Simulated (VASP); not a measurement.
# LiMg (P4/mmm) in VASP: single point with PBEsol

Aim: the single point of LiMg with PBEsol.

All numbers are computed with VASP 6.6.1; they aren't measurements. Logs are shortened: lines on timing, memory, paths and dates and some standing lists are left out, and cuts for length are marked.

## (1) The structure

Symmetry: P4/mmm, No. 123, tetragonal system. Conventional cell: a = 3.378 Å, b = 3.378 Å, c = 3.553 Å, α = 90.00°, β = 90.00°, γ = 90.00°. Li (site symmetry 4/mmm) is surrounded by 8 Mg at 2.98 Å and 4 Li at 3.38 Å. Mg (site symmetry 4/mmm) has 8 Li at 2.98 Å and 4 Mg at 3.38 Å as nearest neighbours.

The cell comes from a database or a generator and needn't be the stable form of this composition.

## (2) Single point, PBEsol

Input file INCAR:

```
PREC = Accurate
ENCUT = 520
EDIFF = 1E-6
ISMEAR = -1
SIGMA = 0.1
LREAL = False
LASPH = True
NELM = 80
ALGO = Normal
ISIF = 2
LWAVE = False
LCHARG = True
GGA = PS
LELF = True
LVHAR = True
NBANDS = 10
```

Input file KPOINTS:

```
Automatic mesh
0
Gamma
  7 7 6
```

Input file POSCAR:

```
LiMg
1.0
    3.3781850000      0.0000000000      0.0000000000
    0.0000000000      3.3781850000      0.0000000000
    0.0000000000      0.0000000000      3.5526100000
Li Mg
1 1
Direct
    0.0000000000      0.0000000000      0.0000000000
    0.5000000000      0.5000000000      0.5000000000
```

Potentials or basis: VASP PAW PBE potentials, release 64 (Li_sv, Mg).

Run with:

```
cat potpaw_PBE.64/Li_sv/POTCAR potpaw_PBE.64/Mg/POTCAR > POTCAR
mpirun -np 1 vasp_std > vasp.out
```

OUTCAR:

```text
PREC = Accurate
   ENCUT = 520
   EDIFF = 1E-6
   ISMEAR = -1
   LREAL = False
   LASPH = True
   NELM = 80
   ISIF = 2
   GGA = PS

 ion  position               nearest neighbor table
   1  0.000  0.000  0.000-   2 2.98   2 2.98   2 2.98   2 2.98   2 2.98   2 2.98   2 2.98   2 2.98

   2  0.500  0.500  0.500-   1 2.98   1 2.98   1 2.98   1 2.98   1 2.98   1 2.98   1 2.98   1 2.98

  LATTYP: Found a simple tetragonal cell.
 ALAT       =     3.3781850000
 C/A-ratio  =     1.0516327555

  Lattice vectors:

 A1 = (   3.3781850000,   0.0000000000,   0.0000000000)
 A2 = (   0.0000000000,   3.3781850000,   0.0000000000)
 A3 = (   0.0000000000,   0.0000000000,   3.5526100000)

Analysis of symmetry for initial positions (statically):
=====================================================================
 Subroutine PRICEL returns:
 Original cell was already a primitive cell.

 Routine SETGRP: Setting up the symmetry group for a
 simple tetragonal supercell.

 Subroutine GETGRP returns: Found 16 space group operations
 (whereof 16 operations were pure point group operations)
 out of a pool of 16 trial point group operations.

The static configuration has the point symmetry D_4h.

Analysis of symmetry for dynamics (positions and initial velocities):
=====================================================================
 Subroutine PRICEL returns:
 Original cell was already a primitive cell.

 Routine SETGRP: Setting up the symmetry group for a
 simple tetragonal supercell.

 Subroutine GETGRP returns: Found 16 space group operations
 (whereof 16 operations were pure point group operations)
 out of a pool of 16 trial point group operations.

The dynamic configuration has the point symmetry D_4h.

 Subroutine INISYM returns: Found 16 space group operations
 (whereof 16 operations are pure point group operations),
 and found     1 'primitive' translations

----------------------------------------------------------------------------------------

                                     Primitive cell

  volume of cell :      40.5429

  direct lattice vectors                    reciprocal lattice vectors
     3.378185000  0.000000000  0.000000000     0.296016944  0.000000000  0.000000000
     0.000000000  3.378185000  0.000000000     0.000000000  0.296016944  0.000000000
     0.000000000  0.000000000  3.552610000     0.000000000  0.000000000  0.281483191

  length of vectors
     3.378185000  3.378185000  3.552610000     0.296016944  0.296016944  0.281483191

  position of ions in fractional coordinates (direct lattice)
     0.000000000  0.000000000  0.000000000
     0.500000000  0.500000000  0.500000000

  ion indices of the primitive-cell ions
   primitive index   ion index
                 1           1
                 2           2

----------------------------------------------------------------------------------------

 KPOINTS: Automatic mesh

Automatic generation of k-mesh.
 Grid dimensions read from file:
 generate k-points for:    7    7    6

 Generating k-lattice:

  Cartesian coordinates                     Fractional coordinates (reciprocal lattice)
     0.042288135  0.000000000  0.000000000     0.142857143  0.000000000  0.000000000
     0.000000000  0.042288135  0.000000000     0.000000000  0.142857143  0.000000000
     0.000000000  0.000000000  0.046913865     0.000000000  0.000000000  0.166666667

  Length of vectors
     0.042288135  0.042288135  0.046913865

  Shift w.r.t. Gamma in fractional coordinates (k-lattice)
     0.000000000  0.000000000  0.000000000

 Subroutine IBZKPT returns following result:
 ===========================================

 Found     40 irreducible k-points:

 Following reciprocal coordinates:
            Coordinates               Weight
  0.000000  0.000000  0.000000      1.000000
  0.142857  0.000000  0.000000      4.000000
  0.285714  0.000000  0.000000      4.000000
  0.428571  0.000000  0.000000      4.000000
  0.142857  0.142857  0.000000      4.000000
  0.285714  0.142857  0.000000      8.000000
[... 16 lines left out ...]
  0.285714  0.000000  0.333333      8.000000
  0.428571  0.000000  0.333333      8.000000
 [... further k-points ...]
   k-points           NKPTS =     40   k-points in BZ     NKDIM =     40   number of bands    NBANDS=     10
   number of dos      NEDOS =    301   number of ions     NIONS =      2
   total plane-waves  NPLWV =  21952
   dimension x,y,z NGX =    28 NGY =   28 NGZ =   28
   dimension x,y,z NGXF=    56 NGYF=   56 NGZF=   56
   ions per type =               1   1
   NGX,Y,Z   is equivalent  to a cutoff of  13.78, 13.78, 13.10 a.u.
   NGXF,Y,Z  is equivalent  to a cutoff of  27.56, 27.56, 26.21 a.u.
 SYSTEM =  unknown system
   PREC   = accura    normal or accurate (medium, high low for compatibility)
   ISTART =      0    job   : 0-new  1-cont  2-samecut
   ICHARG =      2    charge: 1-file 2-atom 10-const
   ISPIN  =      1    spin polarized calculation?
   LNONCOLLINEAR =      F non collinear calculations
   LSORBIT =      F    spin-orbit coupling
   LASPH  =      T    aspherical Exc in radial PAW
   ENCUT  =  520.0 eV  38.22 Ry    6.18 a.u.   6.28  6.28  6.61*2*pi/ulx,y,z
   NELM   =     80;   NELMIN=  2; NELMDL= -5     # of ELM steps
   EDIFF  = 0.1E-05   stopping-criterion for ELM
   LREAL  =      F    real-space projection
   EDIFFG = 0.1E-04   stopping-criterion for IOM
   NSW    =      0    number of steps for IOM
   IBRION =     -1    ionic relax: 0-MD 1-quasi-New 2-CG
   NFREE  =      0    steps in history (QN), initial steepest desc. (CG)
   ISIF   =      2    stress and relaxation
   ISYM   =      2    0-nonsym 1-usesym 2-fastsym
   POTIM  = 0.5000    time-step for ionic-motion
   TEBEG  =    0.0;   TEEND  =   0.0 temperature during run
   PSTRESS=    0.0 pullay stress
   NELECT =       5.0000    total number of electrons
   NUPDOWN=      -1.0000    fix difference up-down
   EMIN   =  10.00;   EMAX   =-10.00  energy-range for DOS
   EFERMI =   0.00;   METHOD = LEGACY
   ISMEAR =    -1;   SIGMA  =   0.10  broadening in eV -4-tet -1-fermi 0-gaus
   EFERMI_NEDOS =   21; number of points for ismear=-14 and -15
   IALGO  =     38    algorithm
   IMIX   =      4    mixing-type and parameters
     AMIX     =   0.40;   BMIX     =  1.00
     AMIX_MAG =   1.60;   BMIX_MAG =  1.00
  volume/ion in A,a.u.               =      20.27       136.80
  Fermi-wavevector in a.u.,A,eV,Ry     =   0.814879  1.539899  9.034657  0.664029
  Thomas-Fermi vector in A             =   1.924866
   LORBIT       =      0    0 simple, 1 ext, 2 COOP (PROOUT), +10 PAW based schemes
   GGA     = PS    functional components
   LHFCALC =     F    Hartree Fock is set to
   AEXX    =    0.0000 exact exchange contribution
   IVDW    =     0    specifies the selected vdW correction
   LEPSILON=     F    determine dielectric tensor
   LRPA    =     F    only Hartree local field effects (RPA)
 non-spin polarized calculation
  energy-cutoff  :      520.00
  volume of cell :       40.54
 maximum number of plane-waves:      1114
 NGX is ok and might be reduce to    28
   NGX = 13   NGY = 13   NGZ = 13

 number of electron       4.9999999 magnetization

 Free energy of the ion-electron system (eV)
  ---------------------------------------------------
  ext. energy  EPLUGINS =         0.00000000
  ---------------------------------------------------
  free energy    TOTEN  =        -3.82691513 eV

  energy without entropy =       -3.80263252  energy(sigma->0) =       -3.81477382

 E-fermi :   1.7585     XC(G=0):  -8.0514

 val. band max:        1.7332052747   @ k =   0.2857   0.0000   0.3333
 cond. band min:       1.7931006942   @ k =   0.4286   0.4286   0.1667
 fundamental gap:      0.0598954195
 Fermi energy:         1.7585135839

 k-point     1 :       0.0000    0.0000    0.0000
  band No.  band energies     occupation
      1     -43.7389      2.00000
      2      -3.7834      2.00000
      3       6.0320      0.00000
      4       7.2124      0.00000
      5       7.2124      0.00000
      6       7.2960      0.00000
      7       7.9211      0.00000
      8      13.3027      0.00000
      9      17.3154      0.00000
     10      17.6124      0.00000

 k-point     2 :       0.1429    0.0000    0.0000
  band No.  band energies     occupation
      1     -43.7386      2.00000
      2      -3.5470      2.00000
      3       4.7049      0.00000
      4       6.2743      0.00000
      5       7.4517      0.00000
      6       7.6774      0.00000
      7      10.2092      0.00000
      8      13.7349      0.00000
      9      14.8716      0.00000
     10      15.9046      0.00000

 k-point     3 :       0.2857    0.0000    0.0000
  band No.  band energies     occupation
      1     -43.7377      2.00000
      2      -2.8495      2.00000
      3       2.2581      0.01344
      4       6.9955      0.00000
      5       8.1618      0.00000
      6       8.4268      0.00000
      7      11.7932      0.00000
      8      12.2694      0.00000
      9      13.4138      0.00000
     10      13.9911      0.00000

 k-point     4 :       0.4286    0.0000    0.0000
  band No.  band energies     occupation
      1     -43.7371      2.00000
      2      -1.7878      2.00000
      3       0.3072      2.00000
      4       8.1318      0.00000
      5       9.2614      0.00000
      6       9.5294      0.00000
      7      10.1650      0.00000
      8      11.3700      0.00000
      9      12.0598      0.00000
     10      12.3986      0.00000
[... 222 lines left out ...]
 k-point    22 :       0.1429    0.0000    0.3333
  band No.  band energies     occupation
      1     -43.7377      2.00000
      2      -2.4301      2.00000
      3       1.2949      1.98080
      4       6.1330      0.00000
      5       8.6174      0.00000
      6       9.6185      0.00000
      7      10.8078      0.00000
      8      12.3767      0.00000
      9      13.7780      0.00000
     10      14.2982      0.00000

 k-point    23 :       0.2857    0.0000    0.3333
  band No.  band energies     occupation
      1     -43.7368      2.00000
      2      -1.7087      2.00000
      3       1.7332      1.12587
      4       3.9000      0.00000
      5       7.2266      0.00000
      6       9.3406      0.00000
      7      11.6940      0.00000
      8      13.0439      0.00000
      9      14.3156      0.00000
     10      14.7413      0.00000

 k-point    24 :       0.4286    0.0000    0.3333
  band No.  band energies     occupation
      1     -43.7361      2.00000
      2      -0.5796      2.00000
      3       1.1083      1.99700
      4       3.5249      0.00000
      5       5.2805      0.00000
      6      10.4696      0.00000
      7      12.4913      0.00000
      8      12.6333      0.00000
      9      13.9809      0.00000
     10      14.3814      0.00000

 [... further k-points ...]
[... 5 lines left out ...]
  --------------------------------------------------------------------------------------
  -------------------------------------------------------------------------------------
  Total       -0.1525379     -0.1525379     -0.0495833      0.0000000      0.0000000      0.0000000
  in kB       -6.0280084     -6.0280084     -1.9594398      0.0000000      0.0000000      0.0000000
  external PRESSURE =      -4.6718188 kB  Pullay stress =       0.0000000 kB

 VOLUME and BASIS-vectors are now :
 -----------------------------------------------------------------------------
  energy-cutoff  :      520.00
  volume of cell :       40.54
      direct lattice vectors                 reciprocal lattice vectors
     3.378185000  0.000000000  0.000000000     0.296016944  0.000000000  0.000000000
     0.000000000  3.378185000  0.000000000     0.000000000  0.296016944  0.000000000
     0.000000000  0.000000000  3.552610000     0.000000000  0.000000000  0.281483191

 POSITION                                       TOTAL-FORCE (eV/Angst)
 -----------------------------------------------------------------------------------
      0.00000      0.00000      0.00000         0.000000      0.000000      0.000000
      1.68909      1.68909      1.77631         0.000000      0.000000      0.000000
 -----------------------------------------------------------------------------------
    total drift:                               -0.000000     -0.000000     -0.000000

  FREE ENERGIE OF THE ION-ELECTRON SYSTEM (eV)
  ---------------------------------------------------
  free  energy   TOTEN  =        -3.8269151301 eV

  energy  without entropy=       -3.8026325161  energy(sigma->0) =       -3.81477382
```

Wall time 15 s (1 thread of Intel Xeon Platinum 8259CL at 2.50GHz (Skylake/Cascade Lake), shared host); peak memory 0.16 GiB.

What came out:

```
Free energy            : -3.8269 eV
Band gap on the k mesh : none (metal or under the smearing width)
```

Caveat: the cutoff is under 1.25 times the usual one of these potentials, so pressure, stress and relaxed cells hold a basis-set (Pulay) error; the PAW data sets were made with another functional, which shifts forces and pressure a little.
